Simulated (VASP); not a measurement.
# HfAu2 (I4/mmm) in VASP: single point with r2SCAN

Aim: the single point of HfAu2 with r2SCAN.

Everything below comes from runs of VASP 6.6.1. Logs are shortened: lines on timing, memory, paths and dates and some standing lists are left out, and cuts for length are marked.

### 1 The cell of the first run

It takes space group I4/mmm (No. 139, tetragonal). The conventional cell has a = 3.546 Å, b = 3.546 Å, c = 8.713 Å, α = 90.00°, β = 90.00°, γ = 90.00°. Hf (site symmetry 4/mmm) has 10 Au at 2.90 Å and 4 Hf at 3.55 Å within 3.8 Å. Within 3.8 Å of Au (site symmetry 4mm) lie 9 Au at 2.89 to 3.55 Å and 5 Hf at 2.90 Å.

### 2 Single point, r2SCAN

POSCAR

```
HfAu2
1.0
   -1.7728550000      1.7728550000      4.3562980000
    1.7728550000     -1.7728550000      4.3562980000
    1.7728550000      1.7728550000     -4.3562980000
Hf Au
1 2
Direct
    0.0000000000      0.0000000000      0.0000000000
    0.6673500000      0.6673500000      0.0000000000
    0.3326500000      0.3326500000      0.0000000000
```

INCAR.step1

```
SYSTEM = HfAu2
  PREC = Accurate
  ENCUT = 520
  ISMEAR = -1
  SIGMA = 0.01
  LREAL = .FALSE.
  LASPH = .TRUE.
  NELM = 80
  NBANDS = 23
  GGA = PE
  ALGO = Normal
  EDIFF = 1E-4
  LWAVE = .TRUE.
  LCHARG = .FALSE.
```

INCAR.step2

```
SYSTEM = HfAu2
  PREC = Accurate
  ENCUT = 520
  EDIFF = 1E-6
  ISMEAR = -1
  SIGMA = 0.01
  LREAL = .FALSE.
  LASPH = .TRUE.
  NELM = 80
  ALGO = Normal
  ISIF = 2
  LWAVE = .FALSE.
  LCHARG = .TRUE.
  METAGGA = R2SCAN
  LMIXTAU = .TRUE.
  LELF = .TRUE.
  LVHAR = .TRUE.
  NBANDS = 23
  ISTART = 1
```

KPOINTS

```
regular mesh
0
G
  5 5 5
  0 0 0
```

Potentials or basis: VASP PAW PBE potentials, release 64 (Hf_pv, Au).

Run with:

```bash
$ cat potpaw_PBE.64/Hf_pv/POTCAR potpaw_PBE.64/Au/POTCAR > POTCAR
$ cp INCAR.step1 INCAR
$ mpirun -np 1 vasp_std > vasp.out
$ cp INCAR.step2 INCAR
$ mpirun -np 1 vasp_std > vasp.out
```

OUTCAR:

```text
SYSTEM = HfAu2
   PREC = Accurate
   ENCUT = 520
   EDIFF = 1E-6
   ISMEAR = -1
   LREAL = .FALSE.
   LASPH = .TRUE.
   NELM = 80
   ISIF = 2
   METAGGA = R2SCAN
   ISTART = 1

 ion  position               nearest neighbor table
   1  0.000  0.000  0.000-   2 2.90   3 2.90   2 2.90   3 2.90   2 2.90   2 2.90   2 2.90   3 2.90
                             3 2.90   3 2.90
   2  0.667  0.667  0.000-   3 2.89   3 2.89   3 2.89   3 2.89   1 2.90   1 2.90   1 2.90   1 2.90
                             1 2.90   3 2.92
   3  0.333  0.333  0.000-   2 2.89   2 2.89   2 2.89   2 2.89   1 2.90   1 2.90   1 2.90   1 2.90
                             1 2.90   2 2.92

  LATTYP: Found a body centered tetragonal cell.
 ALAT       =     3.5457100000
 C/A-ratio  =     2.4572218258

  Lattice vectors:

 A1 = (  -1.7728550000,   1.7728550000,   4.3562980000)
 A2 = (   1.7728550000,  -1.7728550000,   4.3562980000)
 A3 = (   1.7728550000,   1.7728550000,  -4.3562980000)

Analysis of symmetry for initial positions (statically):
=====================================================================
 Subroutine PRICEL returns:
 Original cell was already a primitive cell.

 Routine SETGRP: Setting up the symmetry group for a
 body centered tetragonal supercell.

 Subroutine GETGRP returns: Found 16 space group operations
 (whereof 16 operations were pure point group operations)
 out of a pool of 16 trial point group operations.

The static configuration has the point symmetry D_4h.

Analysis of symmetry for dynamics (positions and initial velocities):
=====================================================================
 Subroutine PRICEL returns:
 Original cell was already a primitive cell.

 Routine SETGRP: Setting up the symmetry group for a
 body centered tetragonal supercell.

 Subroutine GETGRP returns: Found 16 space group operations
 (whereof 16 operations were pure point group operations)
 out of a pool of 16 trial point group operations.

The dynamic configuration has the point symmetry D_4h.

 Subroutine INISYM returns: Found 16 space group operations
 (whereof 16 operations are pure point group operations),
 and found     1 'primitive' translations

----------------------------------------------------------------------------------------

                                     Primitive cell

  volume of cell :      54.7676

  direct lattice vectors                    reciprocal lattice vectors
    -1.772855000  1.772855000  4.356298000     0.000000000  0.282030961  0.114776354
     1.772855000 -1.772855000  4.356298000     0.282030961  0.000000000  0.114776354
     1.772855000  1.772855000 -4.356298000     0.282030961  0.282030961  0.000000000

  length of vectors
     5.026267200  5.026267200  5.026267200     0.304491502  0.304491502  0.398852011

  position of ions in fractional coordinates (direct lattice)
     0.000000000  0.000000000  0.000000000
     0.667350000  0.667350000  0.000000000
     0.332650000  0.332650000  0.000000000

  ion indices of the primitive-cell ions
   primitive index   ion index
                 1           1
                 2           2
                 3           3

----------------------------------------------------------------------------------------

 KPOINTS: regular mesh

Automatic generation of k-mesh.
 Grid dimensions read from file:
 generate k-points for:    5    5    5

 Generating k-lattice:

  Cartesian coordinates                     Fractional coordinates (reciprocal lattice)
     0.000000000  0.056406192  0.022955271     0.200000000  0.000000000  0.000000000
     0.056406192  0.000000000  0.022955271     0.000000000  0.200000000  0.000000000
     0.056406192  0.056406192  0.000000000     0.000000000  0.000000000  0.200000000

  Length of vectors
     0.060898300  0.060898300  0.079770402

  Shift w.r.t. Gamma in fractional coordinates (k-lattice)
     0.000000000  0.000000000  0.000000000

 Subroutine IBZKPT returns following result:
 ===========================================

 Found     18 irreducible k-points:

 Following reciprocal coordinates:
            Coordinates               Weight
  0.000000  0.000000  0.000000      1.000000
  0.200000 -0.000000  0.000000      8.000000
  0.400000 -0.000000  0.000000      8.000000
  0.200000  0.200000  0.000000      8.000000
  0.400000  0.200000  0.000000     16.000000
 -0.400000  0.200000 -0.000000     16.000000
[... 10 lines left out ...]
 -0.400000  0.400000  0.400000      4.000000
 -0.400000 -0.400000  0.400000      2.000000
   k-points           NKPTS =     18   k-points in BZ     NKDIM =     18   number of bands    NBANDS=     23
   number of dos      NEDOS =    301   number of ions     NIONS =      3
   total plane-waves  NPLWV =  64000
   dimension x,y,z NGX =    40 NGY =   40 NGZ =   40
   dimension x,y,z NGXF=    80 NGYF=   80 NGZF=   80
   ions per type =               1   2
   NGX,Y,Z   is equivalent  to a cutoff of  13.23, 13.23, 13.23 a.u.
   NGXF,Y,Z  is equivalent  to a cutoff of  26.46, 26.46, 26.46 a.u.
 SYSTEM =  HfAu2
   PREC   = accura    normal or accurate (medium, high low for compatibility)
   ISTART =      1    job   : 0-new  1-cont  2-samecut
   ICHARG =      0    charge: 1-file 2-atom 10-const
   ISPIN  =      1    spin polarized calculation?
   LNONCOLLINEAR =      F non collinear calculations
   LSORBIT =      F    spin-orbit coupling
   LASPH  =      T    aspherical Exc in radial PAW
   ENCUT  =  520.0 eV  38.22 Ry    6.18 a.u.   9.35  9.35  9.35*2*pi/ulx,y,z
   NELM   =     80;   NELMIN=  2; NELMDL=  0     # of ELM steps
   EDIFF  = 0.1E-05   stopping-criterion for ELM
   LREAL  =      F    real-space projection
   EDIFFG = 0.1E-04   stopping-criterion for IOM
   NSW    =      0    number of steps for IOM
   IBRION =     -1    ionic relax: 0-MD 1-quasi-New 2-CG
   NFREE  =      0    steps in history (QN), initial steepest desc. (CG)
   ISIF   =      2    stress and relaxation
   ISYM   =      2    0-nonsym 1-usesym 2-fastsym
   POTIM  = 0.5000    time-step for ionic-motion
   TEBEG  =    0.0;   TEEND  =   0.0 temperature during run
   PSTRESS=    0.0 pullay stress
   NELECT =      32.0000    total number of electrons
   NUPDOWN=      -1.0000    fix difference up-down
   EMIN   =  10.00;   EMAX   =-10.00  energy-range for DOS
   EFERMI =   0.00;   METHOD = LEGACY
   ISMEAR =    -1;   SIGMA  =   0.01  broadening in eV -4-tet -1-fermi 0-gaus
   EFERMI_NEDOS =   21; number of points for ismear=-14 and -15
   IALGO  =     38    algorithm
   IMIX   =      4    mixing-type and parameters
     AMIX     =   0.40;   BMIX     =  1.00
     AMIX_MAG =   1.60;   BMIX_MAG =  1.00
  volume/ion in A,a.u.               =      18.26       123.20
  Fermi-wavevector in a.u.,A,eV,Ry     =   1.368622  2.586320 25.485426  1.873126
  Thomas-Fermi vector in A             =   2.494570
   LORBIT       =      0    0 simple, 1 ext, 2 COOP (PROOUT), +10 PAW based schemes
   METAGGA = R2SCAN    functional components
   LHFCALC =     F    Hartree Fock is set to
   AEXX    =    0.0000 exact exchange contribution
   IVDW    =     0    specifies the selected vdW correction
   LEPSILON=     F    determine dielectric tensor
   LRPA    =     F    only Hartree local field effects (RPA)
 non-spin polarized calculation
  energy-cutoff  :      520.00
  volume of cell :       54.77
 maximum number of plane-waves:      1493
 NGX is ok and might be reduce to    40
   NGX = 19   NGY = 19   NGZ = 19

 number of electron      32.0000000 magnetization

 Free energy of the ion-electron system (eV)
  ---------------------------------------------------
  ext. energy  EPLUGINS =         0.00000000
  ---------------------------------------------------
  free energy    TOTEN  =      -148.14015239 eV

  energy without entropy =     -148.13922527  energy(sigma->0) =     -148.13968883

 E-fermi :   8.8380     XC(G=0): -13.3106

 val. band max:        8.8103838184   @ k =   0.4000  -0.0000   0.0000
 cond. band min:       8.8532837617   @ k =  -0.4000  -0.4000   0.2000
 fundamental gap:      0.0428999433
 Fermi energy:         8.8379836792

 k-point     1 :       0.0000    0.0000    0.0000
  band No.  band energies     occupation
      1     -24.2342      2.00000
      2     -24.1916      2.00000
      3     -24.1916      2.00000
      4      -1.6971      2.00000
      5       1.7492      2.00000
      6       2.2933      2.00000
[... 15 lines left out ...]
     22      18.3101      0.00000
     23      18.6795      0.00000

 k-point     2 :       0.2000   -0.0000    0.0000
  band No.  band energies     occupation
      1     -24.2423      2.00000
      2     -24.2293      2.00000
      3     -24.1878      2.00000
      4      -0.9282      2.00000
      5       1.7054      2.00000
      6       2.0361      2.00000
[... 15 lines left out ...]
     22      15.6128      0.00000
     23      16.6243      0.00000

 k-point     3 :       0.4000   -0.0000    0.0000
  band No.  band energies     occupation
      1     -24.3227      2.00000
      2     -24.2216      2.00000
      3     -24.1816      2.00000
      4       0.8439      2.00000
      5       1.0551      2.00000
      6       1.8171      2.00000
[... 15 lines left out ...]
     22      15.9603      0.00000
     23      17.9080      0.00000

 k-point     4 :       0.2000    0.2000    0.0000
  band No.  band energies     occupation
      1     -24.2396      2.00000
      2     -24.2353      2.00000
      3     -24.2259      2.00000
      4      -0.0868      2.00000
      5       1.5698      2.00000
      6       1.9912      2.00000
[... 15 lines left out ...]
     22      15.1826      0.00000
     23      16.4357      0.00000

 k-point     5 :       0.4000    0.2000    0.0000
  band No.  band energies     occupation
      1     -24.3163      2.00000
      2     -24.2295      2.00000
      3     -24.2191      2.00000
      4       1.3001      2.00000
      5       1.3586      2.00000
      6       1.7371      2.00000
[... 278 lines left out ...]
 k-point    16 :      -0.2000   -0.2000    0.2000
  band No.  band energies     occupation
      1     -24.2379      2.00000
      2     -24.1911      2.00000
      3     -24.1911      2.00000
      4      -1.2314      2.00000
      5       1.4986      2.00000
      6       1.7344      2.00000
[... 15 lines left out ...]
     22      16.1165      0.00000
     23      16.1165      0.00000

 k-point    17 :      -0.4000    0.4000    0.4000
  band No.  band energies     occupation
      1     -24.2408      2.00000
      2     -24.2370      2.00000
      3     -24.1866      2.00000
      4       0.7392      2.00000
      5       1.0645      2.00000
      6       1.2391      2.00000
[... 15 lines left out ...]
     22      15.6528      0.00000
     23      19.2376      0.00000

 k-point    18 :      -0.4000   -0.4000    0.4000
  band No.  band energies     occupation
      1     -24.2437      2.00000
      2     -24.1902      2.00000
      3     -24.1902      2.00000
      4      -0.0107      2.00000
      5       1.1273      2.00000
      6       1.2262      2.00000
[... 15 lines left out ...]
     22      13.4815      0.00000
     23      16.9216      0.00000

------------------------ aborting loop because EDIFF is reached ----------------------------------------

  FORCE on cell =-STRESS in cart. coord.  units (eV):
  Direction    XX          YY          ZZ          XY          YZ          ZX
  --------------------------------------------------------------------------------------
  -------------------------------------------------------------------------------------
  Total       -0.1743825     -0.1743825      0.3128987      0.0000000      0.0000000     -0.0000000
  in kB       -5.1013999     -5.1013999      9.1535671      0.0000000      0.0000000     -0.0000000
  external PRESSURE =      -0.3497443 kB  Pullay stress =       0.0000000 kB

 VOLUME and BASIS-vectors are now :
 -----------------------------------------------------------------------------
  energy-cutoff  :      520.00
  volume of cell :       54.77
      direct lattice vectors                 reciprocal lattice vectors
    -1.772855000  1.772855000  4.356298000     0.000000000  0.282030961  0.114776354
     1.772855000 -1.772855000  4.356298000     0.282030961  0.000000000  0.114776354
     1.772855000  1.772855000 -4.356298000     0.282030961  0.282030961  0.000000000

 POSITION                                       TOTAL-FORCE (eV/Angst)
 -----------------------------------------------------------------------------------
      0.00000      0.00000      0.00000         0.000000      0.000000     -0.000000
      0.00000      0.00000      5.81435         0.000000      0.000000     -0.047539
      0.00000      0.00000      2.89825        -0.000000     -0.000000      0.047539
 -----------------------------------------------------------------------------------
    total drift:                                0.000000      0.000000     -0.000000

  FREE ENERGIE OF THE ION-ELECTRON SYSTEM (eV)
  ---------------------------------------------------
  free  energy   TOTEN  =      -148.1401523933 eV

  energy  without entropy=     -148.1392252697  energy(sigma->0) =     -148.13968883
```

Run time: 91 s. Hardware: 1 thread of Intel Xeon Platinum 8488C (Sapphire Rapids), shared host; peak memory 0.26 GiB.

Results:

```
Free energy            : -148.1402 eV
Pressure               : 0.0 GPa
Largest force          : 0.048 eV/Å
Band gap on the k mesh : zero (bands 16 and 17 overlap by 0.38 eV)
```

Forces in eV/Å, atoms in the order of the input:
```
Hf   0.000  0.000  0.000
Au   0.000  0.000 -0.048
Au   0.000  0.000  0.048
```

Stress tensor (GPa, compression positive):
```
-0.51  0.00  0.00
 0.00 -0.51  0.00
 0.00  0.00  0.92
```

Levels at points of the mesh, in eV from the Fermi level:
| k point | band 13 | band 14 | band 15 | band 16 | band 17 | band 18 | band 19 | band 20 |
| --- | --- | --- | --- | --- | --- | --- | --- | --- |
| (0.00, 0.00, 0.00) | -5.55 | -4.25 | -2.36 | 0.16 | 0.47 | 0.47 | 1.41 | 3.08 |

Caveat: the k points lie up to 0.38 Å⁻¹ apart; the PAW data sets were made with another functional, which shifts forces and pressure a little; spin-orbit coupling is left out, which moves the levels of the heavy elements.
